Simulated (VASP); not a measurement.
# MoPt3: single point with PBEsol

The system is MoPt3.

```
Mo Pt
1.0
     3.97952    0.00000    0.00000
     0.00000    3.97952    0.00000
     0.00000    0.00000    3.97952
Mo Pt
1 3
Direct
  0.00000 0.00000 0.00000
  0.50000 0.50000 0.00000
  0.50000 0.00000 0.50000
  0.00000 0.50000 0.50000
```

```yaml
Program: VASP 6.6.1
Task: single point
Functional: PBEsol
Potentials_or_basis: VASP PAW PBE potentials, release 64 (Mo_sv, Pt)
Cutoff: 520 eV
k_mesh: 10 × 10 × 10
Occupations: gaussian, width 0.1 eV
Spin: collinear spin, ferromagnetic start
Starting_moments: "[2.5, 0.0, 0.0, 0.0] μB"
Dipole_correction: no
Further_INCAR_settings: ALGO = Fast; EDIFF = 1e-07; NBANDS = 34
```

```json
{
 "Pressure": "-11.2 GPa",
 "Net moment": "1.81 μB per cell",
 "Site moments": "Mo +1.33; Pt +0.11 μB",
 "Valence electrons inside the program's atomic spheres": "Mo 12.18; Pt 9.30"
}
```

Levels at points of the mesh, in eV from the Fermi level:
Spin up:
| k point | band 20 | band 21 | band 22 | band 23 | band 24 | band 25 | band 26 | band 27 |
| --- | --- | --- | --- | --- | --- | --- | --- | --- |
| (0.00, 0.00, 0.00) | -0.14 | 0.83 | 0.83 | 1.59 | 1.59 | 1.59 | 1.75 | 1.75 |
| (0.50, 0.00, 0.00) | -1.42 | -1.15 | -1.15 | -0.56 | -0.13 | 0.02 | 1.70 | 5.98 |
| (0.50, 0.50, 0.00) | -2.33 | -2.21 | -0.82 | -0.65 | -0.65 | 1.24 | 1.24 | 3.01 |
| (0.50, 0.50, 0.50) | -0.58 | -0.52 | -0.52 | -0.52 | 0.74 | 0.74 | 0.74 | 0.96 |
Spin down:
```tsv
k point	band 19	band 20	band 21	band 22	band 23	band 24
(0.00, 0.00, 0.00)	-0.03	-0.03	1.57	1.57	1.72	1.72
(0.50, 0.00, 0.00)	-2.49	-1.35	-0.51	-0.51	-0.03	0.45
(0.50, 0.50, 0.00)	-2.82	-2.29	-2.11	0.02	0.02	0.31
(0.50, 0.50, 0.50)	-0.48	-0.48	-0.33	-0.33	-0.33	1.18
```

It took 2 min on 1 thread of Intel(R) Xeon(R) 6975P-C (Granite Rapids), on a shared host, peak memory 0.31 GiB.

Caveat: the PAW data sets were made with another functional, which shifts forces and pressure a little; spin-orbit coupling is left out, which moves the levels of the heavy elements.
